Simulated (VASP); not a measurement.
# H2CClF (P2_1) in VASP: a series of runs, part 2 of 2

VASP 6.6.1.

## 4. Single point, PBE (uniaxial x strain +3.0%)

INCAR

```
ALGO = Normal
EDIFF = 1E-6
ENCUT = 520
GGA = PE
ISIF = 2
ISMEAR = 0
LASPH = True
LCHARG = False
LREAL = False
LWAVE = False
NBANDS = 31
NELM = 100
PREC = Accurate
SIGMA = 0.01
```

KPOINTS

```
k-points
0
Gamma
  4 4 2
```

POSCAR

```
H2CClF
1.0
    5.1712180000      0.0000000000      0.0000000000
    0.0000000000      4.1477000000      0.0000000000
   -2.1777483901      0.0000000000      6.4288463713
H C Cl F
4 2 2 2
Direct
    0.2813073543      0.3890398763      0.1498904682
    0.7186926457      0.8890398763      0.8501095318
    0.5616515297      0.1119466534      0.2740524098
    0.4383484703      0.6119466534      0.7259475902
    0.3427193518      0.1405099384      0.1944696473
    0.6572806482      0.6405099384      0.8055303527
    0.1672237758      0.0098731071      0.3681150146
    0.8327762242      0.5098731071      0.6318849854
    0.2667534626      0.9491304247      0.0185675826
    0.7332465374      0.4491304247      0.9814324174
```

Potentials or basis: VASP PAW PBE potentials, release 64 (H, C, Cl, F).

Run with:

```
$ cat potpaw_PBE.64/H/POTCAR potpaw_PBE.64/C/POTCAR potpaw_PBE.64/Cl/POTCAR potpaw_PBE.64/F/POTCAR > POTCAR
$ mpirun -np 1 vasp_std > vasp.out
```

OUTCAR:

```text
EDIFF = 1E-6
   ENCUT = 520
   GGA = PE
   ISIF = 2
   ISMEAR = 0
   LASPH = True
   LREAL = False
   NELM = 100
   PREC = Accurate

 ion  position               nearest neighbor table
   1  0.281  0.389  0.150-   5 1.09
   2  0.719  0.889  0.850-   6 1.09
   3  0.562  0.112  0.274-   5 1.09
   4  0.438  0.612  0.726-   6 1.09
   5  0.343  0.141  0.194-   1 1.09   3 1.09   9 1.38   7 1.79
   6  0.657  0.641  0.806-   2 1.09   4 1.09  10 1.38   8 1.79
   7  0.167  0.010  0.368-   5 1.79
   8  0.833  0.510  0.632-   6 1.79
   9  0.267  0.949  0.019-   5 1.38
  10  0.733  0.449  0.981-   6 1.38

  LATTYP: Found a simple monoclinic cell.
 ALAT       =     5.1712180000
 B/A-ratio  =     0.8020740955
 C/A-ratio  =     1.3125890212
 COS(beta)  =    -0.3208382121

  Lattice vectors:

 A1 = (   5.1712180000,   0.0000000000,   0.0000000000)
 A2 = (   0.0000000000,   4.1477000000,   0.0000000000)
 A3 = (  -2.1777483901,   0.0000000000,   6.4288463713)

Analysis of symmetry for initial positions (statically):
=====================================================================
 Subroutine PRICEL returns:
 Original cell was already a primitive cell.

 Routine SETGRP: Setting up the symmetry group for a
 simple monoclinic supercell.

 Subroutine GETGRP returns: Found  2 space group operations
 (whereof  1 operations were pure point group operations)
 out of a pool of  4 trial point group operations.

The static configuration has the point symmetry C_1 .
 The point group associated with its full space group is C_2 .

Analysis of symmetry for dynamics (positions and initial velocities):
=====================================================================
 Subroutine PRICEL returns:
 Original cell was already a primitive cell.

 Routine SETGRP: Setting up the symmetry group for a
 simple monoclinic supercell.

 Subroutine GETGRP returns: Found  2 space group operations
 (whereof  1 operations were pure point group operations)
 out of a pool of  4 trial point group operations.

The dynamic configuration has the point symmetry C_1 .
 The point group associated with its full space group is C_2 .

 Subroutine INISYM returns: Found  2 space group operations
 (whereof  1 operations are pure point group operations),
 and found     1 'primitive' translations

----------------------------------------------------------------------------------------

                                     Primitive cell

  volume of cell :     137.8901

  direct lattice vectors                    reciprocal lattice vectors
     5.171218000  0.000000000  0.000000000     0.193378040  0.000000000  0.065506110
     0.000000000  4.147700000  0.000000000     0.000000000  0.241097476  0.000000000
    -2.177748390  0.000000000  6.428846371     0.000000000  0.000000000  0.155548903

  length of vectors
     5.171218000  4.147700000  6.787683973     0.204171782  0.241097476  0.155548903

[... 52 lines left out ...]
            Coordinates               Weight
  0.000000  0.000000  0.000000      1.000000
  0.250000  0.000000  0.000000      2.000000
  0.500000  0.000000  0.000000      1.000000
  0.000000  0.250000  0.000000      2.000000
  0.250000  0.250000  0.000000      4.000000
  0.500000  0.250000  0.000000      2.000000
[... 10 lines left out ...]
  0.250000  0.500000  0.500000      2.000000
  0.500000  0.500000  0.500000      1.000000
   k-points           NKPTS =     18   k-points in BZ     NKDIM =     18   number of bands    NBANDS=     31
   number of dos      NEDOS =    301   number of ions     NIONS =     10
   total plane-waves  NPLWV =  64000
   dimension x,y,z NGX =    40 NGY =   32 NGZ =   50
   dimension x,y,z NGXF=    80 NGYF=   64 NGZF=  100
   ions per type =               4   2   2   2
   NGX,Y,Z   is equivalent  to a cutoff of  12.86, 12.83, 12.25 a.u.
   NGXF,Y,Z  is equivalent  to a cutoff of  25.72, 25.65, 24.49 a.u.
 SYSTEM =  unknown system
   PREC   = accura    normal or accurate (medium, high low for compatibility)
   ISTART =      0    job   : 0-new  1-cont  2-samecut
   ICHARG =      2    charge: 1-file 2-atom 10-const
   ISPIN  =      1    spin polarized calculation?
   LNONCOLLINEAR =      F non collinear calculations
   LSORBIT =      F    spin-orbit coupling
   LASPH  =      T    aspherical Exc in radial PAW
   ENCUT  =  520.0 eV  38.22 Ry    6.18 a.u.   9.62  7.71 12.62*2*pi/ulx,y,z
   NELM   =    100;   NELMIN=  2; NELMDL= -5     # of ELM steps
   EDIFF  = 0.1E-05   stopping-criterion for ELM
   LREAL  =      F    real-space projection
   EDIFFG = 0.1E-04   stopping-criterion for IOM
   NSW    =      0    number of steps for IOM
   IBRION =     -1    ionic relax: 0-MD 1-quasi-New 2-CG
   NFREE  =      0    steps in history (QN), initial steepest desc. (CG)
   ISIF   =      2    stress and relaxation
   ISYM   =      2    0-nonsym 1-usesym 2-fastsym
   POTIM  = 0.5000    time-step for ionic-motion
   TEBEG  =    0.0;   TEEND  =   0.0 temperature during run
   PSTRESS=    0.0 pullay stress
   NELECT =      40.0000    total number of electrons
   NUPDOWN=      -1.0000    fix difference up-down
   EMIN   =  10.00;   EMAX   =-10.00  energy-range for DOS
   EFERMI =   0.00;   METHOD = LEGACY
   ISMEAR =     0;   SIGMA  =   0.01  broadening in eV -4-tet -1-fermi 0-gaus
   EFERMI_NEDOS =   21; number of points for ismear=-14 and -15
   IALGO  =     38    algorithm
   IMIX   =      4    mixing-type and parameters
     AMIX     =   0.40;   BMIX     =  1.00
     AMIX_MAG =   1.60;   BMIX_MAG =  1.00
  volume/ion in A,a.u.               =      13.79        93.05
  Fermi-wavevector in a.u.,A,eV,Ry     =   1.083720  2.047934 15.979349  1.174449
  Thomas-Fermi vector in A             =   2.219793
   LORBIT       =      0    0 simple, 1 ext, 2 COOP (PROOUT), +10 PAW based schemes
   GGA     = PE    functional components
   LHFCALC =     F    Hartree Fock is set to
   AEXX    =    0.0000 exact exchange contribution
   IVDW    =     0    specifies the selected vdW correction
   LEPSILON=     F    determine dielectric tensor
   LRPA    =     F    only Hartree local field effects (RPA)
 non-spin polarized calculation
 Gauss-broadening in eV      SIGMA  =   0.01
  energy-cutoff  :      520.00
  volume of cell :      137.89
 maximum number of plane-waves:      3736
 NGX is ok and might be reduce to    40
   NGX = 19   NGY = 15   NGZ = 25

 number of electron      40.0000008 magnetization

 Free energy of the ion-electron system (eV)
  ---------------------------------------------------
  ext. energy  EPLUGINS =         0.00000000
  ---------------------------------------------------
  free energy    TOTEN  =       -45.32989889 eV

  energy without entropy =      -45.32989889  energy(sigma->0) =      -45.32989889

 E-fermi :  -1.9624     XC(G=0):  -7.6539

 val. band max:       -2.0583873162   @ k =   0.5000   0.5000   0.5000
 cond. band min:       3.9810328519   @ k =   0.5000   0.0000   0.0000
 fundamental gap:      6.0394201681
 Fermi energy:        -1.9624381376

 k-point     1 :       0.0000    0.0000    0.0000
  band No.  band energies     occupation
      1     -25.6819      2.00000
      2     -25.5859      2.00000
      3     -16.6029      2.00000
      4     -16.4213      2.00000
      5     -11.7815      2.00000
      6     -11.5507      2.00000
[... 601 lines left out ...]
     30       8.5139      0.00000
     31      10.2679      0.00000

------------------------ aborting loop because EDIFF is reached ----------------------------------------

  FORCE on cell =-STRESS in cart. coord.  units (eV):
  Direction    XX          YY          ZZ          XY          YZ          ZX
  --------------------------------------------------------------------------------------
  -------------------------------------------------------------------------------------
  Total        0.4022119      1.0997335      1.2689295      0.0000000      0.0000000      0.1991739
  in kB        4.6733926     12.7780560     14.7439837      0.0000000      0.0000000      2.3142478
  external PRESSURE =      10.7318108 kB  Pullay stress =       0.0000000 kB

 VOLUME and BASIS-vectors are now :
 -----------------------------------------------------------------------------
  energy-cutoff  :      520.00
  volume of cell :      137.89
      direct lattice vectors                 reciprocal lattice vectors
     5.171218000  0.000000000  0.000000000     0.193378040  0.000000000  0.065506110
     0.000000000  4.147700000  0.000000000     0.000000000  0.241097476  0.000000000
    -2.177748390  0.000000000  6.428846371     0.000000000  0.000000000  0.155548903

 POSITION                                       TOTAL-FORCE (eV/Angst)
 -----------------------------------------------------------------------------------
      1.12828      1.61362      0.96362        -0.000296      0.012376     -0.005759
      1.86519      3.68747      5.46522         0.000296      0.012376      0.005759
      2.30761      0.46432      1.76184         0.012380     -0.000725      0.001726
      0.68586      2.53817      4.66701        -0.012380     -0.000725     -0.001726
      1.34877      0.58279      1.25022        -0.082110      0.150863      0.333933
      1.64470      2.65664      5.17863         0.082110      0.150863     -0.333933
      0.06309      0.04095      2.36655         0.069233      0.030328     -0.057461
      2.93038      2.11480      4.06229        -0.069233      0.030328      0.057461
      1.33900      3.93671      0.11937         0.001277     -0.192843     -0.274184
      1.65446      1.86286      6.30948        -0.001277     -0.192843      0.274184
 -----------------------------------------------------------------------------------
    total drift:                                0.000001     -0.000488     -0.000002

  FREE ENERGIE OF THE ION-ELECTRON SYSTEM (eV)
  ---------------------------------------------------
  free  energy   TOTEN  =       -45.3298988939 eV

  energy  without entropy=      -45.3298988939  energy(sigma->0) =      -45.32989889
```

It took 64 s on 1 thread of AMD EPYC 7R43 (Zen 3), shared host; peak memory 0.23 GiB.

Results:

```yaml
Free_energy: -45.3299 eV
Pressure: 1.1 GPa
Largest_force: 0.376 eV/Å
Band_gap_on_the_k_mesh: 6.04 eV (least direct gap 6.10 eV)
```

Forces in eV/Å, atoms in the order of the input:
```
H    0.000  0.012 -0.006
H    0.000  0.012  0.006
H    0.012 -0.001  0.002
H   -0.012 -0.001 -0.002
C   -0.082  0.151  0.334
C    0.082  0.151 -0.334
Cl   0.069  0.030 -0.057
Cl  -0.069  0.030  0.057
F    0.001 -0.193 -0.274
F   -0.001 -0.193  0.274
```

Levels at points of the mesh, in eV from the valence-band top:
```tsv
k point	band 16	band 17	band 18	band 19	band 20	band 21	band 22	band 23	band 24	band 25
(0.00, 0.00, 0.00)	-1.83	-0.69	-0.67	-0.62	-0.18	6.43	6.71	7.05	8.21	8.43
(0.50, 0.00, 0.00)	-1.71	-0.64	-0.52	-0.14	-0.06	6.04	6.81	7.05	8.02	8.78
(0.00, 0.50, 0.00)	-1.72	-0.78	-0.78	-0.26	-0.26	6.52	6.52	7.97	7.97	9.18
(0.50, 0.50, 0.00)	-1.73	-0.80	-0.80	0.00	0.00	6.60	6.60	7.60	7.60	9.56
(0.00, 0.00, 0.50)	-1.70	-0.85	-0.52	-0.52	-0.22	6.50	6.53	7.33	7.72	9.15
(0.50, 0.00, 0.50)	-1.76	-0.75	-0.50	-0.11	-0.10	6.14	6.70	7.83	8.31	8.59
(0.00, 0.50, 0.50)	-1.76	-0.86	-0.86	-0.28	-0.28	6.69	6.69	8.00	8.00	9.25
(0.50, 0.50, 0.50)	-1.82	-0.75	-0.75	0.00	0.00	6.60	6.60	7.84	7.84	9.55
```

Caveat: the k points lie up to 0.49 Å⁻¹ apart; the cell differs from its parent crystal (uniaxial x strain +3.0%); this functional lacks dispersion, which holds the molecules together, so the pressure and a relaxed volume are unreliable. A k mesh can miss the band edges.

## 5. The runs side by side

```csv
cell,gap on the mesh (eV),pressure (GPa),largest force (eV/Å)
"a = 4.920, b = 4.065, c = 6.755 Å, angles 90.0, 107.9, 90.0°, 10 atoms, biaxial xy strain -2.0%",6.03,1.8,0.38
"a = 4.995, b = 4.127, c = 6.734 Å, angles 90.0, 108.2, 90.0°, 10 atoms, strain -0.5%",6.05,1.5,0.38
"a = 5.171, b = 4.148, c = 6.788 Å, angles 90.0, 108.7, 90.0°, 10 atoms, uniaxial x strain +3.0%",6.04,1.1,0.38
```

Alike in all rows: task single point; level PBE; potentials or basis VASP PAW PBE potentials, release 64 (H, C, Cl, F); no spin polarisation; k mesh 4 × 4 × 2; cutoff (eV) 520; smearing gaussian 0.01 eV.

Caveats: all runs use coarse meshes; this functional lacks dispersion, which holds the molecules together, so the pressure and a relaxed volume are unreliable.

Total energies depend on the potentials used, so only differences within one code and one set of settings carry meaning.
